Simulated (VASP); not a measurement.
# Formation energies of disilicides

How stable are these compounds against their elements: TiSi2, ZrSi2, VSi2, NbSi2, TaSi2, MoSi2, WSi2, CoSi2, NiSi2 and FeSi2?

Program: VASP 6.6.1. Level of theory: r2SCAN; plane waves and PAW (Ti_sv, Si), in the first sound run; inputs show where later runs differ. Results are calculated unless marked as measured.

This is a report of a sequence of runs, with most program output left out.

## 1. Set-up

The structure is orthorhombic, space group Cmcm (No. 63). Conventional cell: a = 3.530 Å, b = 13.519 Å, c = 3.565 Å, α = 90.00°, β = 90.00°, γ = 90.00°. Nearest to Ti lie 10 Si at 2.58 to 2.81 Å. Nearest to Si lie 2 Si at 2.38 Å and 6 Ti at 2.58 to 2.81 Å. Nearest to Si lie 4 Si at 2.51 Å and 4 Ti at 2.66 to 2.67 Å. Farther neighbours are not listed.

## 2. Relax the crystal, r2SCAN

One member in full, TiSi2: cell and atoms relax.

Level: r2SCAN; plane waves and PAW (Ti_sv, Si).

Contents of INCAR:

```
SYSTEM = TiSi2
PREC = Accurate
ENCUT = 450
EDIFF = 1E-07
NELM = 120
ISMEAR = 1
SIGMA = 0.1
LREAL = .FALSE.
ALGO = Normal
METAGGA = R2SCAN
LASPH = .TRUE.
NBANDS = 26
LORBIT = 11
LWAVE = .FALSE.
LCHARG = .FALSE.
KPAR = 2
IBRION = 2
NSW = 40
ISIF = 3
EDIFFG = -0.01
POTIM = 0.4
```

Contents of POSCAR:

```
TiSi2
1.0
    1.7651050200     -6.7592815400      0.0000000000
    1.7651050200      6.7592815400      0.0000000000
    0.0000000000      0.0000000000      3.5651739700
Ti Si
2 4
Direct
    0.8968819200      0.1031180800      0.7500000000
    0.1031180800      0.8968819200      0.2500000000
    0.5582514500      0.4417485500      0.7500000000
    0.4417485500      0.5582514500      0.2500000000
    0.2496851800      0.7503148200      0.7500000000
    0.7503148200      0.2496851800      0.2500000000
```

Contents of KPOINTS:

```
Automatic mesh
0
Gamma
10 10 9
0 0 0
```

PAW data sets: Ti_sv and Si (PBE family, release 64).

Command:

```sh
$ mpirun -np 2 vasp_std
```

The job ended after 21 min (2 MPI ranks of Intel Xeon Platinum 8488C (Sapphire Rapids), shared host; peak memory 0.82 GiB; 43 min of CPU time).

This run gave:

```
energy(sigma→0) of the program : -64.2692 eV
stress, compression positive   : xx, yy, zz 0.07, 0.04, -0.01 GPa
volume                         : 85.069 Å³
ionic steps                    : 3
```

## 3. Density of states, r2SCAN

Tetrahedra on a denser mesh give the density of states; the gap in the table is that of the relaxation mesh.

Level: r2SCAN; plane waves and PAW (Ti_sv, Si).

Contents of INCAR:

```
SYSTEM = TiSi2
PREC = Accurate
ENCUT = 450
EDIFF = 1E-06
NELM = 100
ISMEAR = -5
SIGMA = 0.1
LREAL = .FALSE.
ALGO = Normal
METAGGA = R2SCAN
LASPH = .TRUE.
NBANDS = 36
LORBIT = 11
LWAVE = .FALSE.
LCHARG = .FALSE.
KPAR = 2
NEDOS = 2001
```

Contents of POSCAR:

```
TiSi2
1.0
    1.7635382792     -6.7633059246      0.0000000000
    1.7635382792      6.7633059246      0.0000000000
    0.0000000000      0.0000000000      3.5661223023
Ti Si
2 4
Direct
    0.8968268758      0.1031731242      0.7500000000
    0.1031731242      0.8968268758      0.2500000000
    0.5581862941      0.4418137059      0.7500000000
    0.4418137059      0.5581862941      0.2500000000
    0.2497640353      0.7502359647      0.7500000000
    0.7502359647      0.2497640353      0.2500000000
```

Contents of KPOINTS:

```
Automatic mesh
0
Gamma
14 14 13
0 0 0
```

Command:

```sh
$ mpirun -np 2 vasp_std
```

Wall time 33 min (2 MPI ranks); peak memory 1.6 GiB.

This run gave:

| Item | Value |
| --- | --- |
| energy(sigma→0) of the program | -64.2634 eV |

The run ends at a pressure of 0.04 GPa, with forces up to 0.018 eV/Å.

## 4. Reference Si, r2SCAN

Level: r2SCAN; plane waves and PAW (Si).

System, named by how it was started: Si. The structure is cubic, space group Fd-3m (No. 227). The conventional cell has a = 5.430 Å, b = 5.430 Å, c = 5.430 Å, α = 90.00°, β = 90.00°, γ = 90.00°. Si has 4 Si at 2.35 Å nearest.

Contents of INCAR:

```
SYSTEM = Si
PREC = Accurate
ENCUT = 450
EDIFF = 1E-07
NELM = 120
ISMEAR = 0
SIGMA = 0.05
LREAL = .FALSE.
ALGO = Normal
METAGGA = R2SCAN
LASPH = .TRUE.
NBANDS = 10
LORBIT = 11
LWAVE = .FALSE.
LCHARG = .FALSE.
KPAR = 2
IBRION = 2
NSW = 40
ISIF = 3
EDIFFG = -0.005
POTIM = 0.4
```

Contents of POSCAR:

```
Si
1.0
    0.0000000000      2.7150000000      2.7150000000
    2.7150000000      0.0000000000      2.7150000000
    2.7150000000      2.7150000000      0.0000000000
Si
2
Direct
    0.0000000000      0.0000000000      0.0000000000
    0.2500000000      0.2500000000      0.2500000000
```

Contents of KPOINTS:

```
Automatic mesh
0
Gamma
13 13 13
0 0 0
```

PAW data sets: Si (PBE family, release 64).

Command:

```sh
$ mpirun -np 2 vasp_std
```

The job ended after 1.8 min (2 MPI ranks; peak memory 0.31 GiB; 3.4 min of CPU time).

This run gave:

- energy(sigma→0) of the program: -17.5510 eV
- stress, compression positive: xx, yy, zz 0.01, 0.01, 0.01 GPa
- volume: 40.241 Å³
- ionic steps: 3

## 5. Reference Ti, r2SCAN

This step took 2 runs in a row; the last is shown.

Level: r2SCAN; plane waves and PAW (Ti_sv).

System, named by how it was started: Ti. Symmetry: P6_3/mmc, No. 194, hexagonal system. Conventional cell: a = 2.935 Å, b = 2.935 Å, c = 4.642 Å, α = 90.00°, β = 90.00°, γ = 120.00°. Nearest to Ti lie 12 Ti at 2.87 to 2.93 Å.

Contents of INCAR:

```
SYSTEM = Ti
PREC = Accurate
ENCUT = 450
EDIFF = 1E-07
NELM = 120
ISMEAR = 1
SIGMA = 0.15
LREAL = .FALSE.
ALGO = Normal
METAGGA = R2SCAN
LASPH = .TRUE.
NBANDS = 18
LORBIT = 11
LWAVE = .FALSE.
LCHARG = .FALSE.
KPAR = 2
IBRION = 2
NSW = 40
ISIF = 3
EDIFFG = -0.005
POTIM = 0.4
```

Contents of POSCAR:

```
Ti
1.0
    2.9347533684      0.0000000000      0.0000000000
   -1.4673766842      2.5415709709      0.0000000000
    0.0000000000      0.0000000000      4.6424346110
Ti
2
Direct
    0.0000000000      0.0000000000      0.0000000000
    0.3333333333      0.6666666667      0.5000000000
```

Contents of KPOINTS:

```
Automatic mesh
0
Gamma
16 16 9
0 0 0
```

PAW data sets: Ti_sv (PBE family, release 64).

Command:

```sh
$ mpirun -np 2 vasp_std
```

Wall time 3 min (2 MPI ranks); peak memory 0.35 GiB.

Read from the output:

| Item | Value |
| --- | --- |
| energy(sigma→0) of the program | -25.8943 eV |
| stress, compression positive | xx, yy, zz 0.03, 0.03, 0.03 GPa |
| volume | 34.598 Å³ |
| ionic steps | 2 |

By hand, from the ends of the relaxations: [-64.2692 − 2 × (-12.9472) − 4 × (-8.7755)] / 6 = -0.545 eV/atom.

## 6. The table

Notes on database entries: that of Fddd TiSi2 is an old determination (1939); that of Cmcm ZrSi2 differs from later determinations by our own check (a about 0.3 % long); that of P6_222 TaSi2 has ideal inner coordinates that were not refined; that of I4/mmm Si2Mo is an old determination (1927); that of Fm-3m Si2Ni differs from later determinations by our own check (0.1 to 0.3 % short, probably kX units).

The other members went through these steps as far as the tables show, with one cutoff, and the other elements were relaxed alike; 38 runs are not shown, of which 3 ended short or failed. The session took 16 core hours (wall time by ranks) on a shared machine.

Left out, since the last relaxation ended short or, for a magnet, lost its moment: TiSi2 (Fddd).

Spin-polarised: Co, Fe, Ni, CoSi2, Si2Ni and FeSi2; all else ran without spin.

| compound | space group | atoms | volume (Å³/atom) | formation energy (eV/atom) | gap on the mesh (eV) | moment (μB/atom) |
| --- | --- | --- | --- | --- | --- | --- |
| TiSi2 | Cmcm | 6 | 14.178 | -0.545 | 0.000 | 0.000 |
| ZrSi2 | Cmcm | 6 | 16.745 | -0.657 | 0.000 | 0.000 |
| VSi2 | P6_222 | 9 | 12.488 | -0.457 | 0.000 | 0.000 |
| NbSi2 | P6_222 | 9 | 14.537 | -0.533 | 0.000 | 0.000 |
| TaSi2 | P6_222 | 9 | 14.432 | -0.450 | 0.000 | 0.000 |
| MoSi2 | I4/mmm | 3 | 13.378 | -0.463 | 0.000 | 0.000 |
| WSi2 | I4/mmm | 3 | 13.431 | -0.307 | 0.000 | 0.000 |
| CoSi2 | Fm-3m | 3 | 12.497 | -0.417 | 0.000 | 0.000 |
| NiSi2 | Fm-3m | 3 | 13.007 | -0.347 | 0.000 | 0.000 |
| FeSi2 | P4/mmm | 3 | 12.255 | -0.217 | 0.000 | 0.057 |

## 7. Summary of results

```json
{
 "TiSi2 (Cmcm)": "-0.55 eV/atom",
 "ZrSi2 (Cmcm)": "-0.66 eV/atom",
 "VSi2 (P6_222)": "-0.46 eV/atom",
 "NbSi2 (P6_222)": "-0.53 eV/atom",
 "TaSi2 (P6_222)": "-0.45 eV/atom",
 "MoSi2 (I4/mmm)": "-0.46 eV/atom",
 "WSi2 (I4/mmm)": "-0.31 eV/atom",
 "CoSi2 (Fm-3m)": "-0.42 eV/atom",
 "NiSi2 (Fm-3m)": "-0.35 eV/atom",
 "FeSi2 (P4/mmm)": "-0.22 eV/atom"
}
```

ZrSi2 has the lowest formation energy per atom (-0.66 eV) and FeSi2 the highest (-0.22 eV). Elements and compounds start from ASE's table, typed cells or database entries (computed ones of Materials Project for TiSi2 and VSi2), forms which need not be the lowest. Static energies: no zero-point or thermal terms. The meshes of the relaxations leave a few meV per atom open.

[Lines on the potential files, build, host, timing and source positions are cut from VASP's logs without a mark.]

[Logs are printed without paths, hosts, clocks, repeated set-up lines and the standing remarks that a program may print on its own settings, such as how far it seeks lower states.]

[Hosts, paths, dates, database ids (printed as entryN), source tags and the programs' standing remarks are cut or masked in the printed files.]

[In band tables of VASP the shares of atoms and orbitals are scaled to a sum of 1 inside the atoms' spheres.]
